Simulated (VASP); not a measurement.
# Ca3GeN (P4/mmm) in VASP: a series of runs

The runs below take Ca3GeN through single point, with PBEsol.

Everything below comes from runs of VASP 6.6.1. Logs are shortened: lines on timing, memory, paths and dates and some standing lists are left out, and cuts for length are marked.

### Step 1. The cell of the first run

It takes space group P4/mmm (No. 123, tetragonal). Conventional cell: a = 4.377 Å, b = 4.377 Å, c = 4.948 Å, α = 90.00°, β = 90.00°, γ = 90.00°. Within 2.9 Å of Ca (site symmetry mmm) lie 2 N at 2.19 Å. Within 3.3 Å of Ca (site symmetry 4/mmm) lie 2 N at 2.47 Å and 4 Ge at 3.09 Å. Within 4.1 Å of Ge (site symmetry 4/mmm) lie 12 Ca at 3.09 to 3.30 Å and 8 N at 3.96 Å. Within 2.9 Å of N (site symmetry 4/mmm) lie 6 Ca at 2.19 to 2.47 Å.

### Step 2. Single point, PBEsol (strain -0.080 along x and y, +0.040 along z)

INCAR

```
SYSTEM = Ca3GeN
ALGO = Normal ; EDIFF = 1E-6
ENCUT = 520 ; GGA = PS
ISIF = 2 ; ISMEAR = 0
LASPH = .True. ; LCHARG = .True.
LELF = .True. ; LREAL = .False.
LVHAR = .True. ; LWAVE = .False.
NBANDS = 32 ; NELM = 100
PREC = Accurate ; SIGMA = 0.15
```

KPOINTS

```
k-points
0
Gamma
  10 10 10
  0 0 0
```

POSCAR

```
Ca3GeN
1.0
    4.3767160000      0.0000000000      0.0000000000
    0.0000000000      4.3767160000      0.0000000000
    0.0000000000      0.0000000000      4.9475920000
Ca Ge N
3 1 1
Direct
    0.0000000000      0.5000000000      0.5000000000
    0.5000000000      0.0000000000      0.5000000000
    0.5000000000      0.5000000000      0.0000000000
    0.0000000000      0.0000000000      0.0000000000
    0.5000000000      0.5000000000      0.5000000000
```

Potentials or basis: VASP PAW PBE potentials, release 64 (Ca_sv, Ge_d, N).

The run is started by

```
$ cat potpaw_PBE.64/Ca_sv/POTCAR potpaw_PBE.64/Ge_d/POTCAR potpaw_PBE.64/N/POTCAR > POTCAR
$ mpirun -np 1 vasp_std > vasp.out
```

OUTCAR:

```text
SYSTEM = Ca3GeN
   EDIFF = 1E-6
   ENCUT = 520
   GGA = PS
   ISIF = 2
   ISMEAR = 0
   LASPH = .True.
   LREAL = .False.
   NELM = 100
   PREC = Accurate

 ion  position               nearest neighbor table
   1  0.000  0.500  0.500-   5 2.19   5 2.19   2 3.09   2 3.09   2 3.09   2 3.09
   2  0.500  0.000  0.500-   5 2.19   5 2.19   1 3.09   1 3.09   1 3.09   1 3.09
   3  0.500  0.500  0.000-   5 2.47   5 2.47
   4  0.000  0.000  0.000-
   5  0.500  0.500  0.500-   1 2.19   2 2.19   2 2.19   1 2.19   3 2.47   3 2.47

  LATTYP: Found a simple tetragonal cell.
 ALAT       =     4.3767160000
 C/A-ratio  =     1.1304347826

  Lattice vectors:

 A1 = (   4.3767160000,   0.0000000000,   0.0000000000)
 A2 = (   0.0000000000,   4.3767160000,   0.0000000000)
 A3 = (   0.0000000000,   0.0000000000,   4.9475920000)

Analysis of symmetry for initial positions (statically):
=====================================================================
 Subroutine PRICEL returns:
 Original cell was already a primitive cell.

 Routine SETGRP: Setting up the symmetry group for a
 simple tetragonal supercell.

 Subroutine GETGRP returns: Found 16 space group operations
 (whereof 16 operations were pure point group operations)
 out of a pool of 16 trial point group operations.

The static configuration has the point symmetry D_4h.

Analysis of symmetry for dynamics (positions and initial velocities):
=====================================================================
 Subroutine PRICEL returns:
 Original cell was already a primitive cell.

 Routine SETGRP: Setting up the symmetry group for a
 simple tetragonal supercell.

 Subroutine GETGRP returns: Found 16 space group operations
 (whereof 16 operations were pure point group operations)
 out of a pool of 16 trial point group operations.

The dynamic configuration has the point symmetry D_4h.

 Subroutine INISYM returns: Found 16 space group operations
 (whereof 16 operations are pure point group operations),
 and found     1 'primitive' translations

----------------------------------------------------------------------------------------

                                     Primitive cell

  volume of cell :      94.7743

  direct lattice vectors                    reciprocal lattice vectors
     4.376716000  0.000000000  0.000000000     0.228481811  0.000000000  0.000000000
     0.000000000  4.376716000  0.000000000     0.000000000  0.228481811  0.000000000
     0.000000000  0.000000000  4.947592000     0.000000000  0.000000000  0.202118526

  length of vectors
     4.376716000  4.376716000  4.947592000     0.228481811  0.228481811  0.202118526

  position of ions in fractional coordinates (direct lattice)
     0.000000000  0.500000000  0.500000000
     0.500000000  0.000000000  0.500000000
     0.500000000  0.500000000  0.000000000
     0.000000000  0.000000000  0.000000000
     0.500000000  0.500000000  0.500000000

  ion indices of the primitive-cell ions
   primitive index   ion index
                 1           1
                 2           2
                 3           3
                 4           4
                 5           5

----------------------------------------------------------------------------------------

 KPOINTS: k-points

Automatic generation of k-mesh.
 Grid dimensions read from file:
 generate k-points for:   10   10   10

 Generating k-lattice:

  Cartesian coordinates                     Fractional coordinates (reciprocal lattice)
     0.022848181  0.000000000  0.000000000     0.100000000  0.000000000  0.000000000
     0.000000000  0.022848181  0.000000000     0.000000000  0.100000000  0.000000000
     0.000000000  0.000000000  0.020211853     0.000000000  0.000000000  0.100000000

  Length of vectors
     0.022848181  0.022848181  0.020211853

  Shift w.r.t. Gamma in fractional coordinates (k-lattice)
     0.000000000  0.000000000  0.000000000

 Subroutine IBZKPT returns following result:
 ===========================================

 Found    126 irreducible k-points:

 Following reciprocal coordinates:
            Coordinates               Weight
  0.000000  0.000000  0.000000      1.000000
  0.100000  0.000000  0.000000      4.000000
  0.200000  0.000000  0.000000      4.000000
  0.300000  0.000000  0.000000      4.000000
  0.400000  0.000000  0.000000      4.000000
  0.500000  0.000000  0.000000      2.000000
[... 16 lines left out ...]
  0.100000  0.000000  0.100000      8.000000
  0.200000  0.000000  0.100000      8.000000
 [... further k-points ...]
   k-points           NKPTS =    126   k-points in BZ     NKDIM =    126   number of bands    NBANDS=     32
   number of dos      NEDOS =    301   number of ions     NIONS =      5
   total plane-waves  NPLWV =  51840
   dimension x,y,z NGX =    36 NGY =   36 NGZ =   40
   dimension x,y,z NGXF=    72 NGYF=   72 NGZF=   80
   ions per type =               3   1   1
   NGX,Y,Z   is equivalent  to a cutoff of  13.67, 13.67, 13.44 a.u.
   NGXF,Y,Z  is equivalent  to a cutoff of  27.35, 27.35, 26.88 a.u.
 SYSTEM =  Ca3GeN
   PREC   = accura    normal or accurate (medium, high low for compatibility)
   ISTART =      0    job   : 0-new  1-cont  2-samecut
   ICHARG =      2    charge: 1-file 2-atom 10-const
   ISPIN  =      1    spin polarized calculation?
   LNONCOLLINEAR =      F non collinear calculations
   LSORBIT =      F    spin-orbit coupling
   LASPH  =      T    aspherical Exc in radial PAW
   ENCUT  =  520.0 eV  38.22 Ry    6.18 a.u.   8.14  8.14  9.20*2*pi/ulx,y,z
   NELM   =    100;   NELMIN=  2; NELMDL= -5     # of ELM steps
   EDIFF  = 0.1E-05   stopping-criterion for ELM
   LREAL  =      F    real-space projection
   EDIFFG = 0.1E-04   stopping-criterion for IOM
   NSW    =      0    number of steps for IOM
   IBRION =     -1    ionic relax: 0-MD 1-quasi-New 2-CG
   NFREE  =      0    steps in history (QN), initial steepest desc. (CG)
   ISIF   =      2    stress and relaxation
   ISYM   =      2    0-nonsym 1-usesym 2-fastsym
   POTIM  = 0.5000    time-step for ionic-motion
   TEBEG  =    0.0;   TEEND  =   0.0 temperature during run
   PSTRESS=    0.0 pullay stress
   NELECT =      49.0000    total number of electrons
   NUPDOWN=      -1.0000    fix difference up-down
   EMIN   =  10.00;   EMAX   =-10.00  energy-range for DOS
   EFERMI =   0.00;   METHOD = LEGACY
   ISMEAR =     0;   SIGMA  =   0.15  broadening in eV -4-tet -1-fermi 0-gaus
   EFERMI_NEDOS =   21; number of points for ismear=-14 and -15
   IALGO  =     38    algorithm
   IMIX   =      4    mixing-type and parameters
     AMIX     =   0.40;   BMIX     =  1.00
     AMIX_MAG =   1.60;   BMIX_MAG =  1.00
  volume/ion in A,a.u.               =      18.95       127.91
  Fermi-wavevector in a.u.,A,eV,Ry     =   1.313943  2.482993 23.489741  1.726447
  Thomas-Fermi vector in A             =   2.444231
   LORBIT       =      0    0 simple, 1 ext, 2 COOP (PROOUT), +10 PAW based schemes
   GGA     = PS    functional components
   LHFCALC =     F    Hartree Fock is set to
   AEXX    =    0.0000 exact exchange contribution
   IVDW    =     0    specifies the selected vdW correction
   LEPSILON=     F    determine dielectric tensor
   LRPA    =     F    only Hartree local field effects (RPA)
 non-spin polarized calculation
 Gauss-broadening in eV      SIGMA  =   0.15
  energy-cutoff  :      520.00
  volume of cell :       94.77
 maximum number of plane-waves:      2592
 NGX is ok and might be reduce to    36
   NGX = 17   NGY = 17   NGZ = 19

 number of electron      49.0000012 magnetization

 Free energy of the ion-electron system (eV)
  ---------------------------------------------------
  ext. energy  EPLUGINS =         0.00000000
  ---------------------------------------------------
  free energy    TOTEN  =       -23.17983865 eV

  energy without entropy =      -23.14744117  energy(sigma->0) =      -23.16363991

 E-fermi :   3.8904     XC(G=0): -10.3631

 val. band max:        3.8900323963   @ k =   0.2000   0.1000   0.1000
 cond. band min:       3.8930361867   @ k =   0.2000   0.1000   0.5000
 fundamental gap:      0.0030037904
 Fermi energy:         3.8904165336

 k-point     1 :       0.0000    0.0000    0.0000
  band No.  band energies     occupation
      1     -35.4920      2.00000
      2     -35.0252      2.00000
      3     -34.8455      2.00000
      4     -19.1699      2.00000
      5     -19.1607      2.00000
      6     -19.1294      2.00000
[... 24 lines left out ...]
     31       7.3725      0.00000
     32       8.8625      0.00000

 k-point     2 :       0.1000    0.0000    0.0000
  band No.  band energies     occupation
      1     -35.4914      2.00000
      2     -35.0210      2.00000
      3     -34.8500      2.00000
      4     -19.1704      2.00000
      5     -19.1606      2.00000
      6     -19.1297      2.00000
[... 24 lines left out ...]
     31       7.7936      0.00000
     32       8.9953      0.00000

 k-point     3 :       0.2000    0.0000    0.0000
  band No.  band energies     occupation
      1     -35.4898      2.00000
      2     -35.0086      2.00000
      3     -34.8630      2.00000
      4     -19.1719      2.00000
      5     -19.1603      2.00000
      6     -19.1303      2.00000
[... 24 lines left out ...]
     31       8.5098      0.00000
     32       9.2051      0.00000

 k-point     4 :       0.3000    0.0000    0.0000
  band No.  band energies     occupation
      1     -35.4879      2.00000
      2     -34.9893      2.00000
      3     -34.8833      2.00000
      4     -19.1737      2.00000
      5     -19.1599      2.00000
      6     -19.1311      2.00000
[... 24 lines left out ...]
     31       8.7906      0.00000
     32       8.8862      0.00000

 k-point     5 :       0.4000    0.0000    0.0000
  band No.  band energies     occupation
      1     -35.4863      2.00000
      2     -34.9645      2.00000
      3     -34.9087      2.00000
      4     -19.1751      2.00000
      5     -19.1596      2.00000
      6     -19.1318      2.00000
[... 584 lines left out ...]
     31       8.1908      0.00000
     32       9.3338      0.00000

 k-point    22 :       0.0000    0.0000    0.1000
  band No.  band energies     occupation
      1     -35.4912      2.00000
      2     -35.0260      2.00000
      3     -34.8455      2.00000
      4     -19.1699      2.00000
      5     -19.1608      2.00000
      6     -19.1295      2.00000
[... 24 lines left out ...]
     31       7.6627      0.00000
     32       8.8021      0.00000

 k-point    23 :       0.1000    0.0000    0.1000
  band No.  band energies     occupation
      1     -35.4906      2.00000
      2     -35.0218      2.00000
      3     -34.8500      2.00000
      4     -19.1704      2.00000
      5     -19.1607      2.00000
      6     -19.1298      2.00000
[... 24 lines left out ...]
     31       8.0527      0.00000
     32       8.9369      0.00000

 k-point    24 :       0.2000    0.0000    0.1000
  band No.  band energies     occupation
      1     -35.4892      2.00000
      2     -35.0093      2.00000
      3     -34.8630      2.00000
      4     -19.1719      2.00000
      5     -19.1604      2.00000
      6     -19.1304      2.00000
[... 24 lines left out ...]
     31       8.6577      0.00000
     32       9.2536      0.00000

 [... further k-points ...]

------------------------ aborting loop because EDIFF is reached ----------------------------------------

  FORCE on cell =-STRESS in cart. coord.  units (eV):
  Direction    XX          YY          ZZ          XY          YZ          ZX
  --------------------------------------------------------------------------------------
  -------------------------------------------------------------------------------------
  Total       10.0474864     10.0474864      0.6816687      0.0000000     -0.0000000     -0.0000000
  in kB      169.8546336    169.8546336     11.5237373      0.0000000     -0.0000000     -0.0000000
  external PRESSURE =     117.0776681 kB  Pullay stress =       0.0000000 kB

 VOLUME and BASIS-vectors are now :
 -----------------------------------------------------------------------------
  energy-cutoff  :      520.00
  volume of cell :       94.77
      direct lattice vectors                 reciprocal lattice vectors
     4.376716000  0.000000000  0.000000000     0.228481811  0.000000000  0.000000000
     0.000000000  4.376716000  0.000000000     0.000000000  0.228481811  0.000000000
     0.000000000  0.000000000  4.947592000     0.000000000  0.000000000  0.202118526

 POSITION                                       TOTAL-FORCE (eV/Angst)
 -----------------------------------------------------------------------------------
      0.00000      2.18836      2.47380         0.000000      0.000000      0.000000
      2.18836      0.00000      2.47380         0.000000      0.000000      0.000000
      2.18836      2.18836      0.00000         0.000000      0.000000      0.000000
      0.00000      0.00000      0.00000         0.000000      0.000000      0.000000
      2.18836      2.18836      2.47380         0.000000      0.000000      0.000000
 -----------------------------------------------------------------------------------
    total drift:                                0.000000      0.000000      0.000000

  FREE ENERGIE OF THE ION-ELECTRON SYSTEM (eV)
  ---------------------------------------------------
  free  energy   TOTEN  =       -23.1798386538 eV

  energy  without entropy=      -23.1474411746  energy(sigma->0) =      -23.16363991
```

Wall time 4.4 min (1 thread of AMD EPYC 9R45 (Zen 5), shared host); peak memory 0.45 GiB.

What came out:

| Property | Result |
| --- | --- |
| Free energy | -23.1798 eV |
| Pressure | 11.7 GPa |

Caveat: the cell differs from its parent crystal (strain -0.080 along x and y, +0.040 along z); the PAW data sets were made with another functional, which shifts forces and pressure a little.

### Step 3. Single point, PBEsol (strain -0.080 along x and y, +0.080 along z)

INCAR

```
  PREC = Accurate
  ENCUT = 520
  EDIFF = 1E-6
  ISMEAR = 0
  SIGMA = 0.15
  LREAL = F
  LASPH = T
  NELM = 60
  ALGO = Normal
  ISIF = 2
  LWAVE = F
  LCHARG = F
  GGA = PS
  NBANDS = 32
```

KPOINTS

```
regular mesh
0
Gamma
  10 10 10
```

Edit POSCAR of step 2 so:

```diff
@@ -4,3 +4,3 @@
     0.0000000000      4.3767160000      0.0000000000
-    0.0000000000      0.0000000000      4.9475920000
+    0.0000000000      0.0000000000      5.1378840000
 Ca Ge N
```

Potentials or basis: VASP PAW PBE potentials, release 64 (Ca_sv, Ge_d, N).

The run is started by

```
$ cat potpaw_PBE.64/Ca_sv/POTCAR potpaw_PBE.64/Ge_d/POTCAR potpaw_PBE.64/N/POTCAR > POTCAR
$ mpirun -np 1 vasp_std > vasp.out
```

Run time: 4.4 min. Hardware: 1 thread of AMD EPYC 9R45 (Zen 5), shared host; peak memory 0.45 GiB.

Results (log left out):

```
Free energy : -23.1569 eV
Pressure    : 9.1 GPa
```

Stress tensor (GPa, compression positive):
```
15.24  0.00  0.00
 0.00 15.24  0.00
 0.00  0.00 -3.10
```

Levels at points of the mesh, in eV from the Fermi level:
| k point | band 22 | band 23 | band 24 | band 25 | band 26 | band 27 | band 28 | band 29 |
| --- | --- | --- | --- | --- | --- | --- | --- | --- |
| (0.00, 0.00, 0.00) | -0.08 | 0.59 | 0.75 | 1.25 | 1.43 | 1.43 | 2.02 | 2.02 |
| (0.50, 0.00, 0.00) | -1.43 | -0.65 | -0.38 | 0.14 | 2.09 | 2.80 | 3.60 | 4.27 |
| (0.50, 0.50, 0.00) | -1.84 | -1.03 | -1.03 | -0.65 | 2.99 | 2.99 | 3.82 | 3.94 |
| (0.00, 0.00, 0.50) | -0.07 | -0.07 | 0.36 | 0.36 | 2.05 | 2.61 | 2.79 | 4.18 |
| (0.50, 0.00, 0.50) | -1.02 | -0.96 | -0.54 | -0.06 | 2.97 | 3.17 | 3.91 | 4.01 |
| (0.50, 0.50, 0.50) | -2.64 | -0.83 | -0.83 | -0.46 | 2.24 | 2.24 | 3.85 | 4.06 |

Caveat: the cell differs from its parent crystal (strain -0.080 along x and y, +0.080 along z); the PAW data sets were made with another functional, which shifts forces and pressure a little.

### Step 4. Single point, PBEsol (strain +0.000 along x and y, -0.080 along z)

INCAR

```
SYSTEM = Ca3GeN
  PREC = Accurate
  ENCUT = 520
  EDIFF = 1E-7
  ISMEAR = 0
  SIGMA = 0.15
  LREAL = .FALSE.
  LASPH = .TRUE.
  NELM = 60
  ALGO = Normal
  ISIF = 2
  LWAVE = .FALSE.
  LCHARG = .TRUE.
  GGA = PS
  LELF = .TRUE.
  LVHAR = .TRUE.
  NBANDS = 32
```

KPOINTS

```
Automatic mesh
0
G
  10 10 10
  0 0 0
```

Edit POSCAR of step 3 so:

```diff
@@ -2,5 +2,5 @@
 1.0
-    4.3767160000      0.0000000000      0.0000000000
-    0.0000000000      4.3767160000      0.0000000000
-    0.0000000000      0.0000000000      5.1378840000
+    4.7573000000      0.0000000000      0.0000000000
+    0.0000000000      4.7573000000      0.0000000000
+    0.0000000000      0.0000000000      4.3767160000
 Ca Ge N
```

The run is started by

```
$ cat potpaw_PBE.64/Ca_sv/POTCAR potpaw_PBE.64/Ge_d/POTCAR potpaw_PBE.64/N/POTCAR > POTCAR
$ mpirun -np 1 vasp_std > vasp.out
```

Run time: 4.4 min. Hardware: 1 thread of AMD EPYC 9R45 (Zen 5), shared host; peak memory 0.45 GiB.

The run converged. Its results:

```yaml
Free_energy: -23.6180 eV
Pressure: 6.7 GPa
```

Stress tensor (GPa, compression positive):
```
 3.61  0.00  0.00
 0.00  3.61  0.00
 0.00  0.00 12.92
```

Levels at points of the mesh, in eV from the Fermi level:
| k point | band 22 | band 23 | band 24 | band 25 | band 26 | band 27 | band 28 | band 29 |
| --- | --- | --- | --- | --- | --- | --- | --- | --- |
| (0.00, 0.00, 0.00) | -0.01 | 1.05 | 1.10 | 1.10 | 1.15 | 1.54 | 1.93 | 2.26 |
| (0.50, 0.00, 0.00) | -0.82 | -0.13 | -0.12 | 0.36 | 2.22 | 2.79 | 3.69 | 3.89 |
| (0.50, 0.50, 0.00) | -0.81 | -0.81 | -0.39 | 0.07 | 3.20 | 3.77 | 3.77 | 4.06 |
| (0.00, 0.00, 0.50) | -0.99 | -0.99 | -0.17 | -0.17 | 2.51 | 2.70 | 3.37 | 4.30 |
| (0.50, 0.00, 0.50) | -1.24 | -0.98 | -0.83 | -0.31 | 3.47 | 3.48 | 3.51 | 3.69 |
| (0.50, 0.50, 0.50) | -2.49 | -0.82 | -0.53 | -0.53 | 2.47 | 3.10 | 3.10 | 4.00 |

Caveat: the cell differs from its parent crystal (strain +0.000 along x and y, -0.080 along z); the PAW data sets were made with another functional, which shifts forces and pressure a little.

### Step 5. The runs side by side

| cell | gap on the mesh (eV) | pressure (GPa) |
| --- | --- | --- |
| a = 4.377, b = 4.377, c = 4.948 Å, 5 atoms | none | 11.7 |
| a = 4.377, b = 4.377, c = 5.138 Å, 5 atoms | none | 9.1 |
| a = 4.757, b = 4.757, c = 4.377 Å, 5 atoms | none | 6.7 |

Alike in all rows: task single point; level PBEsol; potentials or basis VASP PAW PBE potentials, release 64 (Ca_sv, Ge_d, N); no spin polarisation; k mesh 10 × 10 × 10; cutoff (eV) 520; smearing gaussian 0.15 eV.

Caveats: the PAW data sets were made with another functional, which shifts forces and pressure a little.

Total energies depend on the potentials used, so only differences within one code and one set of settings carry meaning.
